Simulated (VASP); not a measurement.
# SrFeO3 (Pm-3m) in VASP: notebook, part 2 of 3

VASP 6.6.1.

## Step 4: Single point, PBEsol, collinear spin, ferromagnetic start

This run uses another cell than the first one, of 11.34 Å³/atom.

File INCAR:

```
SYSTEM = SrFeO3
  ALGO = Normal
  EDIFF = 1E-7
  ENCUT = 520
  GGA = PS
  ISIF = 2
  ISMEAR = -1
  ISPIN = 2
  LASPH = .TRUE.
  LCHARG = .TRUE.
  LELF = .TRUE.
  LMAXMIX = 4
  LORBIT = 11
  LREAL = .FALSE.
  LVHAR = .TRUE.
  LWAVE = .FALSE.
  MAGMOM = 0 2.4 0 0 0
  NBANDS = 30
  NELM = 150
  PREC = Accurate
  SIGMA = 0.1
```

File KPOINTS:

```
k-points
0
G
  6 6 6
  0 0 0
```

File POSCAR:

```
SrFeO3
1.0
    3.8415341950      0.0000000000      0.0000000000
    0.0000000000      3.8415341950      0.0000000000
    0.0000000000      0.0000000000      3.8415341950
Sr Fe O
1 1 3
Direct
    0.0000000000      0.0000000000      0.0000000000
    0.5000000000      0.5000000000      0.5000000000
    0.0000000000      0.5000000000      0.5000000000
    0.5000000000      0.0000000000      0.5000000000
    0.5000000000      0.5000000000      0.0000000000
```

Potentials or basis: VASP PAW PBE potentials, release 64 (Sr_sv, Fe, O).

Started as:

```
$ cat potpaw_PBE.64/Sr_sv/POTCAR potpaw_PBE.64/Fe/POTCAR potpaw_PBE.64/O/POTCAR > POTCAR
$ mpirun -np 1 vasp_std > vasp.out
```

OUTCAR:

```text
SYSTEM = SrFeO3
   EDIFF = 1E-7
   ENCUT = 520
   GGA = PS
   ISIF = 2
   ISMEAR = -1
   ISPIN = 2
   LASPH = .TRUE.
   LORBIT = 11
   LREAL = .FALSE.
   NELM = 150
   PREC = Accurate

 ion  position               nearest neighbor table
   1  0.000  0.000  0.000-   3 2.72   4 2.72   5 2.72   3 2.72   4 2.72   3 2.72   5 2.72   3 2.72
                             4 2.72   5 2.72   4 2.72   5 2.72   2 3.33   2 3.33   2 3.33   2 3.33
   2  0.500  0.500  0.500-   3 1.92   4 1.92   5 1.92   5 1.92   4 1.92   3 1.92   1 3.33   1 3.33
                             1 3.33   1 3.33   1 3.33   1 3.33   1 3.33   1 3.33
   3  0.000  0.500  0.500-   2 1.92   2 1.92   1 2.72   1 2.72   1 2.72   1 2.72
   4  0.500  0.000  0.500-   2 1.92   2 1.92   1 2.72   1 2.72   1 2.72   1 2.72
   5  0.500  0.500  0.000-   2 1.92   2 1.92   1 2.72   1 2.72   1 2.72   1 2.72

  LATTYP: Found a simple cubic cell.
 ALAT       =     3.8415341950

  Lattice vectors:

 A1 = (   3.8415341950,   0.0000000000,   0.0000000000)
 A2 = (   0.0000000000,   3.8415341950,   0.0000000000)
 A3 = (   0.0000000000,   0.0000000000,   3.8415341950)

Analysis of symmetry for initial positions (statically):
[... 1525 lines left out ...]
  -------------------------------------------------------------------------------------
  Total       -2.2251573     -2.2251573     -2.2251573     -0.0000000     -0.0000000      0.0000000
  in kB      -62.8864668    -62.8864668    -62.8864668     -0.0000000     -0.0000000      0.0000000
  external PRESSURE =     -62.8864668 kB  Pullay stress =       0.0000000 kB

 VOLUME and BASIS-vectors are now :
 -----------------------------------------------------------------------------
  energy-cutoff  :      520.00
  volume of cell :       56.69
      direct lattice vectors                 reciprocal lattice vectors
     3.841534195  0.000000000  0.000000000     0.260312664  0.000000000  0.000000000
     0.000000000  3.841534195  0.000000000     0.000000000  0.260312664  0.000000000
     0.000000000  0.000000000  3.841534195     0.000000000  0.000000000  0.260312664

 POSITION                                       TOTAL-FORCE (eV/Angst)
 -----------------------------------------------------------------------------------
      0.00000      0.00000      0.00000         0.000000      0.000000      0.000000
      1.92077      1.92077      1.92077         0.000000      0.000000      0.000000
      0.00000      1.92077      1.92077         0.000000      0.000000      0.000000
      1.92077      0.00000      1.92077         0.000000      0.000000      0.000000
      1.92077      1.92077      0.00000         0.000000      0.000000      0.000000
 -----------------------------------------------------------------------------------
    total drift:                                0.000000      0.000000     -0.000000

  FREE ENERGIE OF THE ION-ELECTRON SYSTEM (eV)
  ---------------------------------------------------
  free  energy   TOTEN  =       -36.6765366326 eV

  energy  without entropy=      -36.6125825727  energy(sigma->0) =      -36.64455960

 total charge

# of ion       s       p       d       tot
------------------------------------------
    1        1.998   5.765   0.215   7.978
    2        0.425   0.687   6.042   7.154
    3        1.562   3.403   0.000   4.965
    4        1.562   3.403   0.000   4.965
    5        1.562   3.403   0.000   4.965
--------------------------------------------------
tot          7.110  16.661   6.257  30.028

 magnetization (x)

# of ion       s       p       d       tot
------------------------------------------
    1        0.001   0.005   0.006   0.012
    2        0.013   0.010   2.715   2.738
    3        0.010   0.134   0.000   0.144
    4        0.010   0.134   0.000   0.144
    5        0.010   0.134   0.000   0.144
--------------------------------------------------
tot          0.044   0.418   2.721   3.182
```

OSZICAR:

```text
N       E                     dE             d eps       ncg     rms          rms(c)
DAV:   1     0.299207843108E+03    0.29921E+03   -0.17575E+04  2400   0.129E+03
DAV:   2    -0.191345551909E+02   -0.31834E+03   -0.29138E+03  2600   0.332E+02
[... 11 lines left out ...]
DAV:  14    -0.366765442171E+02   -0.28367E-04   -0.86115E-05  3092   0.746E-02    0.696E-02
DAV:  15    -0.366765363324E+02    0.78848E-05   -0.10428E-05  3620   0.669E-02    0.399E-02
DAV:  16    -0.366765370385E+02   -0.70610E-06   -0.66182E-06  3616   0.320E-02    0.164E-02
DAV:  17    -0.366765368272E+02    0.21134E-06   -0.62309E-07  2974   0.832E-03    0.493E-03
DAV:  18    -0.366765366985E+02    0.12869E-06   -0.22399E-07  2336   0.103E-02    0.267E-03
DAV:  19    -0.366765366326E+02    0.65850E-07   -0.64172E-08  1956   0.193E-03
   1 F= -.36676537E+02 E0= -.36644560E+02  d E =-.639541E-01  mag=     3.3599
```

stdout:

```text
POSCAR found type information on POSCAR SrFeO
 POSCAR found :  3 types and       5 ions
 scaLAPACK will be used
 -----------------------------------------------------------------------------
|                                                                             |
|                                                                             |
|     You enforced a specific xc type in the INCAR file but a different       |
|     I HOPE YOU KNOW WHAT YOU ARE DOING!                                     |
|                                                                             |
 -----------------------------------------------------------------------------

 LDA part: xc-table for (Slater+PW92), standard interpolation
 POSCAR, INCAR and KPOINTS ok, starting setup
 FFT: planning ... GRIDC
 FFT: planning ... GRID_SOFT
 FFT: planning ... GRID
 WAVECAR not read
 entering main loop
```

It took 3.5 min on 1 thread of Intel Xeon 8259CL, shared host; peak memory 0.22 GiB.

What came out:

```
Free energy                                           : -36.6765 eV
Pressure                                              : -6.3 GPa
Net moment                                            : 3.36 μB per cell
Site moments                                          : Sr +0.01; Fe +2.74; O +0.14 μB
Valence electrons inside the program's atomic spheres : Sr 7.98; Fe 7.15; O 4.96
```

Levels at points of the mesh, in eV from the Fermi level:
Spin up:
| k point | band 17 | band 18 | band 19 | band 20 | band 21 | band 22 | band 23 | band 24 |
| --- | --- | --- | --- | --- | --- | --- | --- | --- |
| (0.00, 0.00, 0.00) | -1.97 | -1.97 | -1.22 | -1.22 | -1.22 | 4.95 | 4.95 | 5.89 |
| (0.50, 0.00, 0.00) | -1.74 | -1.74 | -0.90 | -0.90 | 0.49 | 6.91 | 7.14 | 7.86 |
| (0.50, 0.50, 0.00) | -1.19 | -1.19 | -1.00 | -0.89 | 2.68 | 7.68 | 7.90 | 9.30 |
| (0.50, 0.50, 0.50) | -0.80 | -0.80 | -0.80 | 2.68 | 2.68 | 6.60 | 6.60 | 6.60 |
Spin down:
```tsv
k point	band 14	band 15	band 16	band 17	band 18	band 19
(0.00, 0.00, 0.00)	-0.96	-0.96	-0.96	-0.72	-0.72	-0.72
(0.50, 0.00, 0.00)	-2.49	-1.48	-1.48	-0.66	0.41	1.02
(0.50, 0.50, 0.00)	-2.02	-2.02	-0.49	0.92	0.92	1.04
(0.50, 0.50, 0.50)	-0.39	-0.39	-0.39	1.28	1.28	1.28
```

Caveat: the cell stands under tension; the PAW data sets were made with another functional, which shifts forces and pressure a little; a cell with one magnetic atom can't hold antiferromagnetic order, which such compounds often take; semilocal functionals often make such compounds metallic where correlation or magnetic order opens a gap, which also shifts bond lengths. With open d or f shells a metallic result of PBEsol can be an artefact of self-interaction; +U or a hybrid may open a gap.

## Step 5: Single point, PBEsol, collinear spin, ferromagnetic start

This run uses another cell than the first one, of 11.67 Å³/atom.

File INCAR:

```
PREC = Accurate
ENCUT = 520
EDIFF = 1E-6
ISMEAR = -1
SIGMA = 0.1
LREAL = F
LASPH = T
NELM = 150
ALGO = Normal
ISIF = 2
LWAVE = F
LCHARG = T
ISPIN = 2
MAGMOM = 0 2.4 0 0 0
LORBIT = 11
LMAXMIX = 4
GGA = PS
LELF = T
LVHAR = T
NBANDS = 30
```

File KPOINTS:

```
regular mesh
0
Gamma
  6 6 6
```

POSCAR, as its differences from that of step 4:

```diff
@@ -2,5 +2,5 @@
 1.0
-    3.8415341950      0.0000000000      0.0000000000
-    0.0000000000      3.8415341950      0.0000000000
-    0.0000000000      0.0000000000      3.8415341950
+    3.8791986968      0.0000000000      0.0000000000
+    0.0000000000      3.8791986968      0.0000000000
+    0.0000000000      0.0000000000      3.8791986968
 Sr Fe O
```

Potentials or basis: VASP PAW PBE potentials, release 64 (Sr_sv, Fe, O).

Started as:

```
$ cat potpaw_PBE.64/Sr_sv/POTCAR potpaw_PBE.64/Fe/POTCAR potpaw_PBE.64/O/POTCAR > POTCAR
$ mpirun -np 1 vasp_std > vasp.out
```

OUTCAR:

```text
PREC = Accurate
   ENCUT = 520
   EDIFF = 1E-6
   ISMEAR = -1
   LREAL = F
   LASPH = T
   NELM = 150
   ISIF = 2
   ISPIN = 2
   LORBIT = 11
   GGA = PS

 ion  position               nearest neighbor table
   1  0.000  0.000  0.000-   3 2.74   4 2.74   5 2.74   3 2.74   4 2.74   3 2.74   5 2.74   3 2.74
                             4 2.74   5 2.74   4 2.74   5 2.74   2 3.36   2 3.36   2 3.36   2 3.36
   2  0.500  0.500  0.500-   3 1.94   4 1.94   5 1.94   5 1.94   4 1.94   3 1.94   1 3.36   1 3.36
                             1 3.36   1 3.36   1 3.36   1 3.36   1 3.36   1 3.36
   3  0.000  0.500  0.500-   2 1.94   2 1.94   1 2.74   1 2.74   1 2.74   1 2.74
   4  0.500  0.000  0.500-   2 1.94   2 1.94   1 2.74   1 2.74   1 2.74   1 2.74
   5  0.500  0.500  0.000-   2 1.94   2 1.94   1 2.74   1 2.74   1 2.74   1 2.74

  LATTYP: Found a simple cubic cell.
 ALAT       =     3.8791986968

  Lattice vectors:

 A1 = (   3.8791986968,   0.0000000000,   0.0000000000)
 A2 = (   0.0000000000,   3.8791986968,   0.0000000000)
 A3 = (   0.0000000000,   0.0000000000,   3.8791986968)

Analysis of symmetry for initial positions (statically):
=====================================================================
 Subroutine PRICEL returns:
 Original cell was already a primitive cell.

 Routine SETGRP: Setting up the symmetry group for a
 simple cubic supercell.

 Subroutine GETGRP returns: Found 48 space group operations
 (whereof 48 operations were pure point group operations)
 out of a pool of 48 trial point group operations.

The static configuration has the point symmetry O_h .

Analysis of symmetry for dynamics (positions and initial velocities):
=====================================================================
 Subroutine PRICEL returns:
 Original cell was already a primitive cell.

 Routine SETGRP: Setting up the symmetry group for a
 simple cubic supercell.

 Subroutine GETGRP returns: Found 48 space group operations
 (whereof 48 operations were pure point group operations)
 out of a pool of 48 trial point group operations.

[... 167 lines left out ...]
 fundamental gap:      0.1026660859
 Fermi energy:         3.2921340001

 spin component 1

 k-point     1 :       0.0000    0.0000    0.0000
  band No.  band energies     occupation
      1     -29.6281      1.00000
      2     -15.2118      1.00000
      3     -13.7636      1.00000
      4     -13.7636      1.00000
      5     -11.6543      1.00000
      6     -11.6543      1.00000
[... 649 lines left out ...]
     29      17.1442      0.00000
     30      17.1442      0.00000
 Fermi energy:         3.2921340001

 spin component 2

 k-point     1 :       0.0000    0.0000    0.0000
  band No.  band energies     occupation
      1     -29.6193      1.00000
      2     -14.9225      1.00000
      3     -13.4270      1.00000
      4     -13.4270      1.00000
      5     -11.6413      1.00000
      6     -11.6413      1.00000
[... 649 lines left out ...]
     29      17.3890      0.00000
     30      17.3890      0.00000

------------------------ aborting loop because EDIFF is reached ----------------------------------------

  FORCE on cell =-STRESS in cart. coord.  units (eV):
  Direction    XX          YY          ZZ          XY          YZ          ZX
  --------------------------------------------------------------------------------------
  -------------------------------------------------------------------------------------
  Total       -3.6182800     -3.6182800     -3.6182800     -0.0000000      0.0000000     -0.0000000
  in kB      -99.3085578    -99.3085578    -99.3085578     -0.0000000      0.0000000     -0.0000000
  external PRESSURE =     -99.3085578 kB  Pullay stress =       0.0000000 kB

 VOLUME and BASIS-vectors are now :
 -----------------------------------------------------------------------------
  energy-cutoff  :      520.00
  volume of cell :       58.37
      direct lattice vectors                 reciprocal lattice vectors
     3.879198697  0.000000000  0.000000000     0.257785197  0.000000000  0.000000000
     0.000000000  3.879198697  0.000000000     0.000000000  0.257785197  0.000000000
     0.000000000  0.000000000  3.879198697     0.000000000  0.000000000  0.257785197

 POSITION                                       TOTAL-FORCE (eV/Angst)
 -----------------------------------------------------------------------------------
      0.00000      0.00000      0.00000         0.000000      0.000000      0.000000
      1.93960      1.93960      1.93960         0.000000      0.000000      0.000000
      0.00000      1.93960      1.93960         0.000000      0.000000      0.000000
      1.93960      0.00000      1.93960         0.000000      0.000000      0.000000
      1.93960      1.93960      0.00000         0.000000      0.000000      0.000000
 -----------------------------------------------------------------------------------
    total drift:                                0.000000      0.000000     -0.000000

  FREE ENERGIE OF THE ION-ELECTRON SYSTEM (eV)
  ---------------------------------------------------
  free  energy   TOTEN  =       -36.5932324106 eV

  energy  without entropy=      -36.5301312975  energy(sigma->0) =      -36.56168185

 total charge

# of ion       s       p       d       tot
------------------------------------------
    1        1.997   5.759   0.203   7.959
    2        0.412   0.653   6.000   7.065
    3        1.562   3.390   0.000   4.951
    4        1.562   3.390   0.000   4.951
    5        1.562   3.390   0.000   4.951
--------------------------------------------------
tot          7.095  16.580   6.203  29.878

 magnetization (x)

# of ion       s       p       d       tot
------------------------------------------
    1        0.001   0.004   0.005   0.010
    2        0.015   0.013   2.824   2.851
    3        0.010   0.143   0.000   0.153
    4        0.010   0.143   0.000   0.153
    5        0.010   0.143   0.000   0.153
--------------------------------------------------
tot          0.047   0.445   2.829   3.320
```

stdout:

```text
POSCAR found type information on POSCAR SrFeO
 POSCAR found :  3 types and       5 ions
 scaLAPACK will be used
 -----------------------------------------------------------------------------
|                                                                             |
|                                                                             |
|     You enforced a specific xc type in the INCAR file but a different       |
|     I HOPE YOU KNOW WHAT YOU ARE DOING!                                     |
|                                                                             |
 -----------------------------------------------------------------------------

 LDA part: xc-table for (Slater+PW92), standard interpolation
 POSCAR, INCAR and KPOINTS ok, starting setup
 FFT: planning ... GRIDC
 FFT: planning ... GRID_SOFT
 FFT: planning ... GRID
 WAVECAR not read
 entering main loop
```

It took 3.1 min on 1 thread of Intel Xeon 8259CL, shared host; peak memory 0.22 GiB.

What came out:

```
Free energy                                           : -36.5932 eV
Pressure                                              : -9.9 GPa
Net moment                                            : 3.50 μB per cell
Site moments                                          : Sr +0.01; Fe +2.85; O +0.15 μB
Valence electrons inside the program's atomic spheres : Sr 7.96; Fe 7.07; O 4.95
```

Caveat: the cell stands under tension; the PAW data sets were made with another functional, which shifts forces and pressure a little; a cell with one magnetic atom can't hold antiferromagnetic order, which such compounds often take; semilocal functionals often make such compounds metallic where correlation or magnetic order opens a gap, which also shifts bond lengths.

(Part 2 of 3 ends here.)
